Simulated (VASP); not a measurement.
# TiHg (P4/mmm) in VASP: further runs

Runs on TiHg. Level: r2SCAN. Tasks: single point.

Everything below comes from runs of VASP 6.6.1. Logs are shortened: lines on timing, memory, paths and dates and some standing lists are left out, and cuts for length are marked.

### Step 1. The cell of the first run

Symmetry: P4/mmm, No. 123, tetragonal system. Conventional cell: a = 2.768 Å, b = 2.768 Å, c = 4.203 Å, α = 90.00°, β = 90.00°, γ = 90.00°. Within 3.6 Å of Ti (site symmetry 4/mmm) lie 4 Ti at 2.77 Å and 8 Hg at 2.87 Å. Within 3.6 Å of Hg (site symmetry 4/mmm) lie 4 Hg at 2.77 Å and 8 Ti at 2.87 Å.

### Step 2. Single point, r2SCAN (strain -0.080 along x and y, +0.040 along z)

POSCAR

```
TiHg
1.0
    2.7682800000      0.0000000000      0.0000000000
    0.0000000000      2.7682800000      0.0000000000
    0.0000000000      0.0000000000      4.2026400000
Ti Hg
1 1
Direct
    0.5000000000      0.5000000000      0.5000000000
    0.0000000000      0.0000000000      0.0000000000
```

INCAR.step1

```
SYSTEM = TiHg
  PREC = Accurate
  ENCUT = 520
  ISMEAR = 0
  SIGMA = 0.15
  LREAL = .FALSE.
  LASPH = .TRUE.
  NELM = 100
  NBANDS = 19
  GGA = PE
  ALGO = Normal
  EDIFF = 1E-4
  LWAVE = .TRUE.
  LCHARG = .FALSE.
```

INCAR.step2

```
SYSTEM = TiHg
  PREC = Accurate
  ENCUT = 520
  EDIFF = 1E-6
  ISMEAR = 0
  SIGMA = 0.15
  LREAL = .FALSE.
  LASPH = .TRUE.
  NELM = 100
  ALGO = Normal
  ISIF = 2
  LWAVE = .FALSE.
  LCHARG = .TRUE.
  METAGGA = R2SCAN
  LMIXTAU = .TRUE.
  LELF = .TRUE.
  LVHAR = .TRUE.
  NBANDS = 19
  ISTART = 1
```

KPOINTS

```
Automatic mesh
0
G
  16 16 12
  0 0 0
```

Potentials or basis: VASP PAW PBE potentials, release 64 (Ti_sv, Hg).

The run is started by

```bash
> cat potpaw_PBE.64/Ti_sv/POTCAR potpaw_PBE.64/Hg/POTCAR > POTCAR
> cp INCAR.step1 INCAR
> mpirun -np 1 vasp_std > vasp.out
> cp INCAR.step2 INCAR
> mpirun -np 1 vasp_std > vasp.out
```

OUTCAR:

```text
SYSTEM = TiHg
   PREC = Accurate
   ENCUT = 520
   EDIFF = 1E-6
   ISMEAR = 0
   LREAL = .FALSE.
   LASPH = .TRUE.
   NELM = 100
   ISIF = 2
   METAGGA = R2SCAN
   ISTART = 1

 ion  position               nearest neighbor table
   1  0.500  0.500  0.500-   2 2.87   2 2.87   2 2.87   2 2.87   2 2.87   2 2.87   2 2.87   2 2.87

   2  0.000  0.000  0.000-   1 2.87   1 2.87   1 2.87   1 2.87   1 2.87   1 2.87   1 2.87   1 2.87

  LATTYP: Found a simple tetragonal cell.
 ALAT       =     2.7682800000
 C/A-ratio  =     1.5181412285

  Lattice vectors:

 A1 = (   2.7682800000,   0.0000000000,   0.0000000000)
 A2 = (   0.0000000000,   2.7682800000,   0.0000000000)
 A3 = (   0.0000000000,   0.0000000000,   4.2026400000)

Analysis of symmetry for initial positions (statically):
=====================================================================
 Subroutine PRICEL returns:
 Original cell was already a primitive cell.

 Routine SETGRP: Setting up the symmetry group for a
 simple tetragonal supercell.

 Subroutine GETGRP returns: Found 16 space group operations
 (whereof 16 operations were pure point group operations)
 out of a pool of 16 trial point group operations.

The static configuration has the point symmetry D_4h.

Analysis of symmetry for dynamics (positions and initial velocities):
=====================================================================
 Subroutine PRICEL returns:
 Original cell was already a primitive cell.

 Routine SETGRP: Setting up the symmetry group for a
 simple tetragonal supercell.

 Subroutine GETGRP returns: Found 16 space group operations
 (whereof 16 operations were pure point group operations)
 out of a pool of 16 trial point group operations.

The dynamic configuration has the point symmetry D_4h.

 Subroutine INISYM returns: Found 16 space group operations
 (whereof 16 operations are pure point group operations),
 and found     1 'primitive' translations

----------------------------------------------------------------------------------------

                                     Primitive cell

  volume of cell :      32.2064

  direct lattice vectors                    reciprocal lattice vectors
     2.768280000  0.000000000  0.000000000     0.361235135  0.000000000  0.000000000
     0.000000000  2.768280000  0.000000000     0.000000000  0.361235135  0.000000000
     0.000000000  0.000000000  4.202640000     0.000000000  0.000000000  0.237945672

  length of vectors
     2.768280000  2.768280000  4.202640000     0.361235135  0.361235135  0.237945672

  position of ions in fractional coordinates (direct lattice)
     0.500000000  0.500000000  0.500000000
     0.000000000  0.000000000  0.000000000

  ion indices of the primitive-cell ions
   primitive index   ion index
                 1           1
                 2           2

----------------------------------------------------------------------------------------

 KPOINTS: Automatic mesh

Automatic generation of k-mesh.
 Grid dimensions read from file:
 generate k-points for:   16   16   12

 Generating k-lattice:

  Cartesian coordinates                     Fractional coordinates (reciprocal lattice)
     0.022577196  0.000000000  0.000000000     0.062500000  0.000000000  0.000000000
     0.000000000  0.022577196  0.000000000     0.000000000  0.062500000  0.000000000
     0.000000000  0.000000000  0.019828806     0.000000000  0.000000000  0.083333333

  Length of vectors
     0.022577196  0.022577196  0.019828806

  Shift w.r.t. Gamma in fractional coordinates (k-lattice)
     0.000000000  0.000000000  0.000000000

 Subroutine IBZKPT returns following result:
 ===========================================

 Found    315 irreducible k-points:

 Following reciprocal coordinates:
            Coordinates               Weight
  0.000000  0.000000  0.000000      1.000000
  0.062500  0.000000  0.000000      4.000000
  0.125000  0.000000  0.000000      4.000000
  0.187500  0.000000  0.000000      4.000000
  0.250000  0.000000  0.000000      4.000000
  0.312500  0.000000  0.000000      4.000000
[... 16 lines left out ...]
  0.437500  0.125000  0.000000      8.000000
  0.500000  0.125000  0.000000      4.000000
 [... further k-points ...]
   k-points           NKPTS =    315   k-points in BZ     NKDIM =    315   number of bands    NBANDS=     19
   number of dos      NEDOS =    301   number of ions     NIONS =      2
   total plane-waves  NPLWV =  18432
   dimension x,y,z NGX =    24 NGY =   24 NGZ =   32
   dimension x,y,z NGXF=    48 NGYF=   48 NGZF=   64
   ions per type =               1   1
   NGX,Y,Z   is equivalent  to a cutoff of  14.41, 14.41, 12.66 a.u.
   NGXF,Y,Z  is equivalent  to a cutoff of  28.83, 28.83, 25.32 a.u.
 SYSTEM =  TiHg
   PREC   = accura    normal or accurate (medium, high low for compatibility)
   ISTART =      1    job   : 0-new  1-cont  2-samecut
   ICHARG =      0    charge: 1-file 2-atom 10-const
   ISPIN  =      1    spin polarized calculation?
   LNONCOLLINEAR =      F non collinear calculations
   LSORBIT =      F    spin-orbit coupling
   LASPH  =      T    aspherical Exc in radial PAW
   ENCUT  =  520.0 eV  38.22 Ry    6.18 a.u.   5.15  5.15  7.81*2*pi/ulx,y,z
   NELM   =    100;   NELMIN=  2; NELMDL=  0     # of ELM steps
   EDIFF  = 0.1E-05   stopping-criterion for ELM
   LREAL  =      F    real-space projection
   EDIFFG = 0.1E-04   stopping-criterion for IOM
   NSW    =      0    number of steps for IOM
   IBRION =     -1    ionic relax: 0-MD 1-quasi-New 2-CG
   NFREE  =      0    steps in history (QN), initial steepest desc. (CG)
   ISIF   =      2    stress and relaxation
   ISYM   =      2    0-nonsym 1-usesym 2-fastsym
   POTIM  = 0.5000    time-step for ionic-motion
   TEBEG  =    0.0;   TEEND  =   0.0 temperature during run
   PSTRESS=    0.0 pullay stress
   NELECT =      24.0000    total number of electrons
   NUPDOWN=      -1.0000    fix difference up-down
   EMIN   =  10.00;   EMAX   =-10.00  energy-range for DOS
   EFERMI =   0.00;   METHOD = LEGACY
   ISMEAR =     0;   SIGMA  =   0.15  broadening in eV -4-tet -1-fermi 0-gaus
   EFERMI_NEDOS =   21; number of points for ismear=-14 and -15
   IALGO  =     38    algorithm
   IMIX   =      4    mixing-type and parameters
     AMIX     =   0.40;   BMIX     =  1.00
     AMIX_MAG =   1.60;   BMIX_MAG =  1.00
  volume/ion in A,a.u.               =      16.10       108.67
  Fermi-wavevector in a.u.,A,eV,Ry     =   1.484218  2.804766 29.972336  2.202905
  Thomas-Fermi vector in A             =   2.597783
   LORBIT       =      0    0 simple, 1 ext, 2 COOP (PROOUT), +10 PAW based schemes
   METAGGA = R2SCAN    functional components
   LHFCALC =     F    Hartree Fock is set to
   AEXX    =    0.0000 exact exchange contribution
   IVDW    =     0    specifies the selected vdW correction
   LEPSILON=     F    determine dielectric tensor
   LRPA    =     F    only Hartree local field effects (RPA)
 non-spin polarized calculation
 Gauss-broadening in eV      SIGMA  =   0.15
  energy-cutoff  :      520.00
  volume of cell :       32.21
 maximum number of plane-waves:       888
 NGX is ok and might be reduce to    24
   NGX = 11   NGY = 11   NGZ = 15

 number of electron      24.0000001 magnetization

 Free energy of the ion-electron system (eV)
  ---------------------------------------------------
  ext. energy  EPLUGINS =         0.00000000
  ---------------------------------------------------
  free energy    TOTEN  =       -62.07679036 eV

  energy without entropy =      -62.05750774  energy(sigma->0) =      -62.06714905

 E-fermi :   7.8307     XC(G=0): -13.5005

 val. band max:        7.8272229089   @ k =   0.0000   0.0000   0.0833
 cond. band min:       7.8318700871   @ k =   0.4375   0.1250   0.3333
 fundamental gap:      0.0046471782
 Fermi energy:         7.8306570287

 k-point     1 :       0.0000    0.0000    0.0000
  band No.  band energies     occupation
      1     -51.3349      2.00000
      2     -26.7731      2.00000
      3     -26.1709      2.00000
      4     -26.1709      2.00000
      5      -3.3133      2.00000
      6      -2.4099      2.00000
[... 11 lines left out ...]
     18      19.2102      0.00000
     19      19.2102      0.00000

 k-point     2 :       0.0625    0.0000    0.0000
  band No.  band energies     occupation
      1     -51.3320      2.00000
      2     -26.7706      2.00000
      3     -26.1945      2.00000
      4     -26.1689      2.00000
      5      -3.2096      2.00000
      6      -2.3536      2.00000
[... 11 lines left out ...]
     18      18.5922      0.00000
     19      19.4012      0.00000

 k-point     3 :       0.1250    0.0000    0.0000
  band No.  band energies     occupation
      1     -51.3237      2.00000
      2     -26.7634      2.00000
      3     -26.2615      2.00000
      4     -26.1634      2.00000
      5      -2.9404      2.00000
      6      -2.1515      2.00000
[... 11 lines left out ...]
     18      17.2707      0.00000
     19      19.9499      0.00000

 k-point     4 :       0.1875    0.0000    0.0000
  band No.  band energies     occupation
      1     -51.3112      2.00000
      2     -26.7526      2.00000
      3     -26.3607      2.00000
      4     -26.1551      2.00000
      5      -2.6433      2.00000
      6      -1.6911      2.00000
[... 11 lines left out ...]
     18      16.1043      0.00000
     19      20.7983      0.00000

 k-point     5 :       0.2500    0.0000    0.0000
  band No.  band energies     occupation
      1     -51.2965      2.00000
      2     -26.7400      2.00000
      3     -26.4764      2.00000
      4     -26.1453      2.00000
      5      -2.4204      2.00000
      6      -0.9149      2.00000
[... 11 lines left out ...]
     18      15.6319      0.00000
     19      21.8812      0.00000

 k-point     6 :       0.3125    0.0000    0.0000
  band No.  band energies     occupation
      1     -51.2816      2.00000
      2     -26.7272      2.00000
      3     -26.5906      2.00000
      4     -26.1355      2.00000
      5      -2.2543      2.00000
      6      -0.9495      2.00000
[... 11 lines left out ...]
     18      15.4865      0.00000
     19      21.7359      0.00000

 k-point     7 :       0.3750    0.0000    0.0000
  band No.  band energies     occupation
      1     -51.2691      2.00000
      2     -26.7164      2.00000
      3     -26.6863      2.00000
      4     -26.1271      2.00000
      5      -2.1308      2.00000
      6      -1.1802      2.00000
[... 11 lines left out ...]
     18      15.4980      0.00000
     19      20.4812      0.00000

 k-point     8 :       0.4375    0.0000    0.0000
  band No.  band energies     occupation
      1     -51.2606      2.00000
      2     -26.7497      2.00000
      3     -26.7092      2.00000
      4     -26.1216      2.00000
      5      -2.0527      2.00000
      6      -1.3277      2.00000
[... 256 lines left out ...]
 k-point    20 :       0.2500    0.1250    0.0000
  band No.  band energies     occupation
      1     -51.2855      2.00000
      2     -26.7298      2.00000
      3     -26.4661      2.00000
      4     -26.2325      2.00000
      5      -1.9400      2.00000
      6      -0.9110      2.00000
[... 11 lines left out ...]
     18      15.6695      0.00000
     19      19.3406      0.00000

 k-point    21 :       0.3125    0.1250    0.0000
  band No.  band energies     occupation
      1     -51.2708      2.00000
      2     -26.7168      2.00000
      3     -26.5791      2.00000
      4     -26.2216      2.00000
      5      -1.7908      2.00000
      6      -0.9449      2.00000
[... 11 lines left out ...]
     18      15.5428      0.00000
     19      20.2397      0.00000

 k-point    22 :       0.3750    0.1250    0.0000
  band No.  band energies     occupation
      1     -51.2583      2.00000
      2     -26.7059      2.00000
      3     -26.6738      2.00000
      4     -26.2123      2.00000
      5      -1.6693      2.00000
      6      -1.1794      2.00000
[... 11 lines left out ...]
     18      15.6488      0.00000
     19      20.7165      0.00000

 k-point    23 :       0.4375    0.1250    0.0000
  band No.  band energies     occupation
      1     -51.2499      2.00000
      2     -26.7366      2.00000
      3     -26.6985      2.00000
      4     -26.2061      2.00000
      5      -1.5848      2.00000
      6      -1.3291      2.00000
[... 11 lines left out ...]
     18      16.6041      0.00000
     19      19.4068      0.00000

 k-point    24 :       0.5000    0.1250    0.0000
  band No.  band energies     occupation
      1     -51.2470      2.00000
      2     -26.7585      2.00000
      3     -26.6959      2.00000
      4     -26.2039      2.00000
      5      -1.5535      2.00000
      6      -1.3804      2.00000
[... 11 lines left out ...]
     18      17.5532      0.00000
     19      18.4023      0.00000

 [... further k-points ...]
[... 5 lines left out ...]
  --------------------------------------------------------------------------------------
  -------------------------------------------------------------------------------------
  Total        5.1777922      5.1777922      3.2415272      0.0000000     -0.0000000     -0.0000000
  in kB      257.5804990    257.5804990    161.2567989      0.0000000     -0.0000000     -0.0000000
  external PRESSURE =     225.4725989 kB  Pullay stress =       0.0000000 kB

 VOLUME and BASIS-vectors are now :
 -----------------------------------------------------------------------------
  energy-cutoff  :      520.00
  volume of cell :       32.21
      direct lattice vectors                 reciprocal lattice vectors
     2.768280000  0.000000000  0.000000000     0.361235135  0.000000000  0.000000000
     0.000000000  2.768280000  0.000000000     0.000000000  0.361235135  0.000000000
     0.000000000  0.000000000  4.202640000     0.000000000  0.000000000  0.237945672

 POSITION                                       TOTAL-FORCE (eV/Angst)
 -----------------------------------------------------------------------------------
      1.38414      1.38414      2.10132         0.000000      0.000000      0.000000
      0.00000      0.00000      0.00000         0.000000      0.000000      0.000000
 -----------------------------------------------------------------------------------
    total drift:                                0.000000      0.000000     -0.000000

  FREE ENERGIE OF THE ION-ELECTRON SYSTEM (eV)
  ---------------------------------------------------
  free  energy   TOTEN  =       -62.0767903624 eV

  energy  without entropy=      -62.0575077380  energy(sigma->0) =      -62.06714905
```

It took 11 min on 1 thread of Oxide Virtual Turin-like, shared host; peak memory 0.29 GiB.

What came out:

* Free energy: -62.0768 eV
* Pressure: 22.5 GPa
* Band gap on the k mesh: zero (bands 12 and 13 overlap by 1.65 eV)

Levels at points of the mesh, in eV from the Fermi level:
```tsv
k point	band 8	band 9	band 10	band 11	band 12	band 13	band 14	band 15	band 16	band 17
(0.00, 0.00, 0.00)	-7.61	-7.61	-6.89	-0.92	-0.80	-0.25	2.64	2.64	3.66	7.55
(0.50, 0.00, 0.00)	-8.02	-7.35	-4.21	-2.89	-1.87	-0.58	1.93	2.52	4.65	7.91
(0.50, 0.50, 0.00)	-8.26	-5.84	-1.80	0.83	0.83	1.29	1.29	2.20	4.37	5.74
(0.00, 0.00, 0.50)	-7.53	-7.53	-6.88	-5.60	-1.15	0.19	1.98	1.98	3.62	14.49
(0.50, 0.00, 0.50)	-7.94	-7.44	-3.32	-2.36	-0.87	-0.52	2.28	2.46	2.74	4.16
(0.50, 0.50, 0.50)	-7.47	-5.84	-2.65	-1.85	-1.85	1.90	3.09	4.37	6.16	6.16
```

Caveat: the cell differs from its parent crystal (strain -0.080 along x and y, +0.040 along z); the cell stands under pressure; the PAW data sets were made with another functional, which shifts forces and pressure a little; spin-orbit coupling is left out, which moves the levels of the heavy elements.

[end of part 1 of 2]
